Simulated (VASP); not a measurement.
# Cs2NaAlF6 (Fm-3m) in VASP: single point with r2SCAN

Aim: the single point of Cs2NaAlF6 with r2SCAN.

Everything below comes from runs of VASP 6.6.1. Logs are shortened: lines on timing, memory, paths and dates and some standing lists are left out, and cuts for length are marked.

### 1 The cell of the first run

The structure is cubic, space group Fm-3m (No. 225). The conventional cell has a = 8.597 Å, b = 8.597 Å, c = 8.597 Å, α = 90.00°, β = 90.00°, γ = 90.00°. Cs (site symmetry -43m) has 12 F at 3.06 Å and 4 Na at 3.72 Å and 4 Al at 3.72 Å within 4.0 Å. Na (site symmetry m-3m) has 6 F at 2.46 Å within 3.3 Å. Within 2.4 Å of Al (site symmetry m-3m) lie 6 F at 1.84 Å. Within 2.6 Å of F (site symmetry 4mm) lie 1 Al at 1.84 Å and 1 Na at 2.46 Å and 4 F at 2.60 Å.

### 2 Single point, r2SCAN

POSCAR

```
Cs2NaAlF6
1.0
    0.0000000000      4.2984275392      4.2984275392
    4.2984275392      0.0000000000      4.2984275392
    4.2984275392      4.2984275392      0.0000000000
Cs Na Al F
2 1 1 6
Direct
    0.7500000000      0.7500000000      0.7500000000
    0.2500000000      0.2500000000      0.2500000000
    0.5000000000      0.5000000000      0.5000000000
    0.0000000000      0.0000000000      0.0000000000
    0.7863946564      0.2136053436      0.2136053436
    0.2136053436      0.2136053436      0.7863946564
    0.2136053436      0.7863946564      0.7863946564
    0.2136053436      0.7863946564      0.2136053436
    0.7863946564      0.2136053436      0.7863946564
    0.7863946564      0.7863946564      0.2136053436
```

INCAR.step1

```
SYSTEM = Cs2NaAlF6
PREC = Accurate
ENCUT = 520
ISMEAR = 0
SIGMA = 0.02
LREAL = .False.
LASPH = .True.
NELM = 60
NBANDS = 46
GGA = PE
ALGO = Normal
EDIFF = 1E-4
LWAVE = .True.
LCHARG = .False.
```

INCAR.step2

```
SYSTEM = Cs2NaAlF6
PREC = Accurate
ENCUT = 520
EDIFF = 1E-6
ISMEAR = 0
SIGMA = 0.02
LREAL = .False.
LASPH = .True.
NELM = 60
ALGO = Normal
ISIF = 2
LWAVE = .False.
LCHARG = .False.
METAGGA = R2SCAN
LMIXTAU = .True.
NBANDS = 46
ISTART = 1
```

KPOINTS

```
Automatic mesh
0
Gamma
  6 6 6
  0 0 0
```

Potentials or basis: VASP PAW PBE potentials, release 64 (Cs_sv, Na_pv, Al, F).

Started as:

```console
$ cat potpaw_PBE.64/Cs_sv/POTCAR potpaw_PBE.64/Na_pv/POTCAR potpaw_PBE.64/Al/POTCAR potpaw_PBE.64/F/POTCAR > POTCAR
$ cp INCAR.step1 INCAR
$ mpirun -np 1 vasp_std > vasp.out
$ cp INCAR.step2 INCAR
$ mpirun -np 1 vasp_std > vasp.out
```

OUTCAR:

```text
SYSTEM = Cs2NaAlF6
   PREC = Accurate
   ENCUT = 520
   EDIFF = 1E-6
   ISMEAR = 0
   LREAL = .False.
   LASPH = .True.
   NELM = 60
   ISIF = 2
   METAGGA = R2SCAN
   ISTART = 1

 ion  position               nearest neighbor table
   1  0.750  0.750  0.750-
   2  0.250  0.250  0.250-
   3  0.500  0.500  0.500-
   4  0.000  0.000  0.000-   5 1.84   6 1.84   7 1.84   8 1.84   9 1.84  10 1.84
   5  0.786  0.214  0.214-   4 1.84
   6  0.214  0.214  0.786-   4 1.84
   7  0.214  0.786  0.786-   4 1.84
   8  0.214  0.786  0.214-   4 1.84
   9  0.786  0.214  0.786-   4 1.84
  10  0.786  0.786  0.214-   4 1.84

  LATTYP: Found a face centered cubic cell.
 ALAT       =     8.5968550784

  Lattice vectors:

 A1 = (   0.0000000000,   4.2984275392,   4.2984275392)
 A2 = (   4.2984275392,   0.0000000000,   4.2984275392)
 A3 = (   4.2984275392,   4.2984275392,   0.0000000000)

Analysis of symmetry for initial positions (statically):
=====================================================================
 Subroutine PRICEL returns:
 Original cell was already a primitive cell.

 Routine SETGRP: Setting up the symmetry group for a
 face centered cubic supercell.

 Subroutine GETGRP returns: Found 48 space group operations
 (whereof 48 operations were pure point group operations)
 out of a pool of 48 trial point group operations.

The static configuration has the point symmetry O_h .

Analysis of symmetry for dynamics (positions and initial velocities):
=====================================================================
 Subroutine PRICEL returns:
 Original cell was already a primitive cell.

 Routine SETGRP: Setting up the symmetry group for a
 face centered cubic supercell.

 Subroutine GETGRP returns: Found 48 space group operations
 (whereof 48 operations were pure point group operations)
 out of a pool of 48 trial point group operations.

The dynamic configuration has the point symmetry O_h .

 Subroutine INISYM returns: Found 48 space group operations
 (whereof 48 operations are pure point group operations),
 and found     1 'primitive' translations

----------------------------------------------------------------------------------------

                                     Primitive cell

  volume of cell :     158.8396

  direct lattice vectors                    reciprocal lattice vectors
     0.000000000  4.298427539  4.298427539    -0.116321607  0.116321607  0.116321607
     4.298427539  0.000000000  4.298427539     0.116321607 -0.116321607  0.116321607
     4.298427539  4.298427539  0.000000000     0.116321607  0.116321607 -0.116321607

  length of vectors
     6.078894523  6.078894523  6.078894523     0.201474934  0.201474934  0.201474934

  position of ions in fractional coordinates (direct lattice)
     0.750000000  0.750000000  0.750000000
     0.250000000  0.250000000  0.250000000
     0.500000000  0.500000000  0.500000000
     0.000000000  0.000000000  0.000000000
     0.786394656  0.213605344  0.213605344
     0.213605344  0.213605344  0.786394656
     0.213605344  0.786394656  0.786394656
     0.213605344  0.786394656  0.213605344
     0.786394656  0.213605344  0.786394656
     0.786394656  0.786394656  0.213605344

  ion indices of the primitive-cell ions
   primitive index   ion index
                 1           1
                 2           2
                 3           3
                 4           4
                 5           5
                 6           6
                 7           7
                 8           8
                 9           9
                10          10

----------------------------------------------------------------------------------------

 KPOINTS: Automatic mesh

Automatic generation of k-mesh.
 Grid dimensions read from file:
 generate k-points for:    6    6    6

 Generating k-lattice:

  Cartesian coordinates                     Fractional coordinates (reciprocal lattice)
    -0.019386935  0.019386935  0.019386935     0.166666667  0.000000000  0.000000000
     0.019386935 -0.019386935  0.019386935     0.000000000  0.166666667  0.000000000
     0.019386935  0.019386935 -0.019386935     0.000000000  0.000000000  0.166666667

  Length of vectors
     0.033579156  0.033579156  0.033579156

  Shift w.r.t. Gamma in fractional coordinates (k-lattice)
     0.000000000  0.000000000  0.000000000

 Subroutine IBZKPT returns following result:
 ===========================================

 Found     16 irreducible k-points:

 Following reciprocal coordinates:
            Coordinates               Weight
  0.000000  0.000000  0.000000      1.000000
  0.166667  0.000000  0.000000      8.000000
  0.333333  0.000000  0.000000      8.000000
  0.500000  0.000000  0.000000      4.000000
  0.166667  0.166667  0.000000      6.000000
  0.333333  0.166667  0.000000     24.000000
[... 8 lines left out ...]
 -0.333333  0.333333  0.166667     24.000000
 -0.333333  0.500000  0.166667     12.000000
   k-points           NKPTS =     16   k-points in BZ     NKDIM =     16   number of bands    NBANDS=     46
   number of dos      NEDOS =    301   number of ions     NIONS =     10
   total plane-waves  NPLWV = 110592
   dimension x,y,z NGX =    48 NGY =   48 NGZ =   48
   dimension x,y,z NGXF=    96 NGYF=   96 NGZF=   96
   ions per type =               2   1   1   6
   NGX,Y,Z   is equivalent  to a cutoff of  13.13, 13.13, 13.13 a.u.
   NGXF,Y,Z  is equivalent  to a cutoff of  26.25, 26.25, 26.25 a.u.
 SYSTEM =  Cs2NaAlF6
   PREC   = accura    normal or accurate (medium, high low for compatibility)
   ISTART =      1    job   : 0-new  1-cont  2-samecut
   ICHARG =      0    charge: 1-file 2-atom 10-const
   ISPIN  =      1    spin polarized calculation?
   LNONCOLLINEAR =      F non collinear calculations
   LSORBIT =      F    spin-orbit coupling
   LASPH  =      T    aspherical Exc in radial PAW
   ENCUT  =  520.0 eV  38.22 Ry    6.18 a.u.  11.30 11.30 11.30*2*pi/ulx,y,z
   NELM   =     60;   NELMIN=  2; NELMDL=  0     # of ELM steps
   EDIFF  = 0.1E-05   stopping-criterion for ELM
   LREAL  =      F    real-space projection
   EDIFFG = 0.1E-04   stopping-criterion for IOM
   NSW    =      0    number of steps for IOM
   IBRION =     -1    ionic relax: 0-MD 1-quasi-New 2-CG
   NFREE  =      0    steps in history (QN), initial steepest desc. (CG)
   ISIF   =      2    stress and relaxation
   ISYM   =      2    0-nonsym 1-usesym 2-fastsym
   POTIM  = 0.5000    time-step for ionic-motion
   TEBEG  =    0.0;   TEEND  =   0.0 temperature during run
   PSTRESS=    0.0 pullay stress
   NELECT =      70.0000    total number of electrons
   NUPDOWN=      -1.0000    fix difference up-down
   EMIN   =  10.00;   EMAX   =-10.00  energy-range for DOS
   EFERMI =   0.00;   METHOD = LEGACY
   ISMEAR =     0;   SIGMA  =   0.02  broadening in eV -4-tet -1-fermi 0-gaus
   EFERMI_NEDOS =   21; number of points for ismear=-14 and -15
   IALGO  =     38    algorithm
   IMIX   =      4    mixing-type and parameters
     AMIX     =   0.40;   BMIX     =  1.00
     AMIX_MAG =   1.60;   BMIX_MAG =  1.00
  volume/ion in A,a.u.               =      15.88       107.19
  Fermi-wavevector in a.u.,A,eV,Ry     =   1.245818  2.354254 21.117089  1.552062
  Thomas-Fermi vector in A             =   2.380023
   LORBIT       =      0    0 simple, 1 ext, 2 COOP (PROOUT), +10 PAW based schemes
   METAGGA = R2SCAN    functional components
   LHFCALC =     F    Hartree Fock is set to
   AEXX    =    0.0000 exact exchange contribution
   IVDW    =     0    specifies the selected vdW correction
   LEPSILON=     F    determine dielectric tensor
   LRPA    =     F    only Hartree local field effects (RPA)
 non-spin polarized calculation
 Gauss-broadening in eV      SIGMA  =   0.02
  energy-cutoff  :      520.00
  volume of cell :      158.84
 maximum number of plane-waves:      4314
 NGX is ok and might be reduce to    48
   NGX = 23   NGY = 23   NGZ = 23

 number of electron      70.0000030 magnetization

 Free energy of the ion-electron system (eV)
  ---------------------------------------------------
  ext. energy  EPLUGINS =         0.00000000
  ---------------------------------------------------
  free energy    TOTEN  =      -113.20564275 eV

  energy without entropy =     -113.20564275  energy(sigma->0) =     -113.20564275

 E-fermi :  -1.5539     XC(G=0):  -9.8967

 val. band max:       -1.7051986439   @ k =  -0.1667   0.1667   0.0000
 cond. band min:       6.3134291720   @ k =   0.0000   0.0000   0.0000
 fundamental gap:      8.0186278159
 Fermi energy:        -1.5538702726

 k-point     1 :       0.0000    0.0000    0.0000
  band No.  band energies     occupation
      1     -23.2556      2.00000
      2     -22.6727      2.00000
      3     -22.6726      2.00000
      4     -22.6726      2.00000
      5     -22.3333      2.00000
      6     -22.3333      2.00000
[... 38 lines left out ...]
     45      12.5638      0.00000
     46      12.9190      0.00000

 k-point     2 :       0.1667    0.0000    0.0000
  band No.  band energies     occupation
      1     -23.2471      2.00000
      2     -22.6649      2.00000
      3     -22.6574      2.00000
      4     -22.6574      2.00000
      5     -22.3736      2.00000
      6     -22.3736      2.00000
[... 38 lines left out ...]
     45      12.1485      0.00000
     46      12.1485      0.00000

 k-point     3 :       0.3333    0.0000    0.0000
  band No.  band energies     occupation
      1     -23.2303      2.00000
      2     -22.6479      2.00000
      3     -22.6145      2.00000
      4     -22.6145      2.00000
      5     -22.4512      2.00000
      6     -22.4512      2.00000
[... 626 lines left out ...]
     45      10.8994      0.00000
     46      11.3053      0.00000

 k-point    16 :      -0.3333    0.5000    0.1667
  band No.  band energies     occupation
      1     -23.1738      2.00000
      2     -22.6971      2.00000
      3     -22.6853      2.00000
      4     -22.6209      2.00000
      5     -22.4285      2.00000
      6     -22.3592      2.00000
[... 38 lines left out ...]
     45      11.0352      0.00000
     46      11.3840      0.00000

------------------------ aborting loop because EDIFF is reached ----------------------------------------

  FORCE on cell =-STRESS in cart. coord.  units (eV):
  Direction    XX          YY          ZZ          XY          YZ          ZX
  --------------------------------------------------------------------------------------
  -------------------------------------------------------------------------------------
  Total       -0.1253665     -0.1253665     -0.1253665     -0.0000000      0.0000000      0.0000000
  in kB       -1.2645415     -1.2645415     -1.2645415     -0.0000000      0.0000000      0.0000000
  external PRESSURE =      -1.2645415 kB  Pullay stress =       0.0000000 kB

 VOLUME and BASIS-vectors are now :
 -----------------------------------------------------------------------------
  energy-cutoff  :      520.00
  volume of cell :      158.84
      direct lattice vectors                 reciprocal lattice vectors
     0.000000000  4.298427539  4.298427539    -0.116321607  0.116321607  0.116321607
     4.298427539  0.000000000  4.298427539     0.116321607 -0.116321607  0.116321607
     4.298427539  4.298427539  0.000000000     0.116321607  0.116321607 -0.116321607

 POSITION                                       TOTAL-FORCE (eV/Angst)
 -----------------------------------------------------------------------------------
      6.44764      6.44764      6.44764         0.000000      0.000000      0.000000
      2.14921      2.14921      2.14921        -0.000000     -0.000000      0.000000
      4.29843      4.29843      4.29843         0.000000     -0.000000      0.000000
      0.00000      0.00000      0.00000         0.000000      0.000000     -0.000000
      1.83633      4.29843      4.29843         0.020627      0.000000      0.000000
      4.29843      4.29843      1.83633         0.000000      0.000000      0.020627
      6.76052      4.29843      4.29843        -0.020627      0.000000      0.000000
      4.29843      1.83633      4.29843         0.000000      0.020627      0.000000
      4.29843      6.76052      4.29843         0.000000     -0.020627      0.000000
      4.29843      4.29843      6.76052         0.000000      0.000000     -0.020627
 -----------------------------------------------------------------------------------
    total drift:                                0.000000      0.000000      0.000000

  FREE ENERGIE OF THE ION-ELECTRON SYSTEM (eV)
  ---------------------------------------------------
  free  energy   TOTEN  =      -113.2056427512 eV

  energy  without entropy=     -113.2056427512  energy(sigma->0) =     -113.20564275
```

It took 12 min on 1 thread of Intel Xeon 8259CL, shared host; peak memory 0.43 GiB.

What came out:

| Item | Value |
| --- | --- |
| Free energy | -113.2056 eV |
| Pressure | -0.1 GPa |
| Largest force | 0.021 eV/Å |
| Band gap on the k mesh | 8.02 eV (least direct gap 8.03 eV) |

Forces on the atoms (eV/Å):
```
Cs   0.000  0.000  0.000
Cs   0.000  0.000  0.000
Na   0.000  0.000  0.000
Al   0.000  0.000  0.000
F    0.021  0.000  0.000
F    0.000  0.000  0.021
F   -0.021  0.000  0.000
F    0.000  0.021  0.000
F    0.000 -0.021  0.000
F    0.000  0.000 -0.021
```

Caveat: the PAW data sets were made with another functional, which shifts forces and pressure a little; spin-orbit coupling is left out, which moves the levels of the heavy elements.
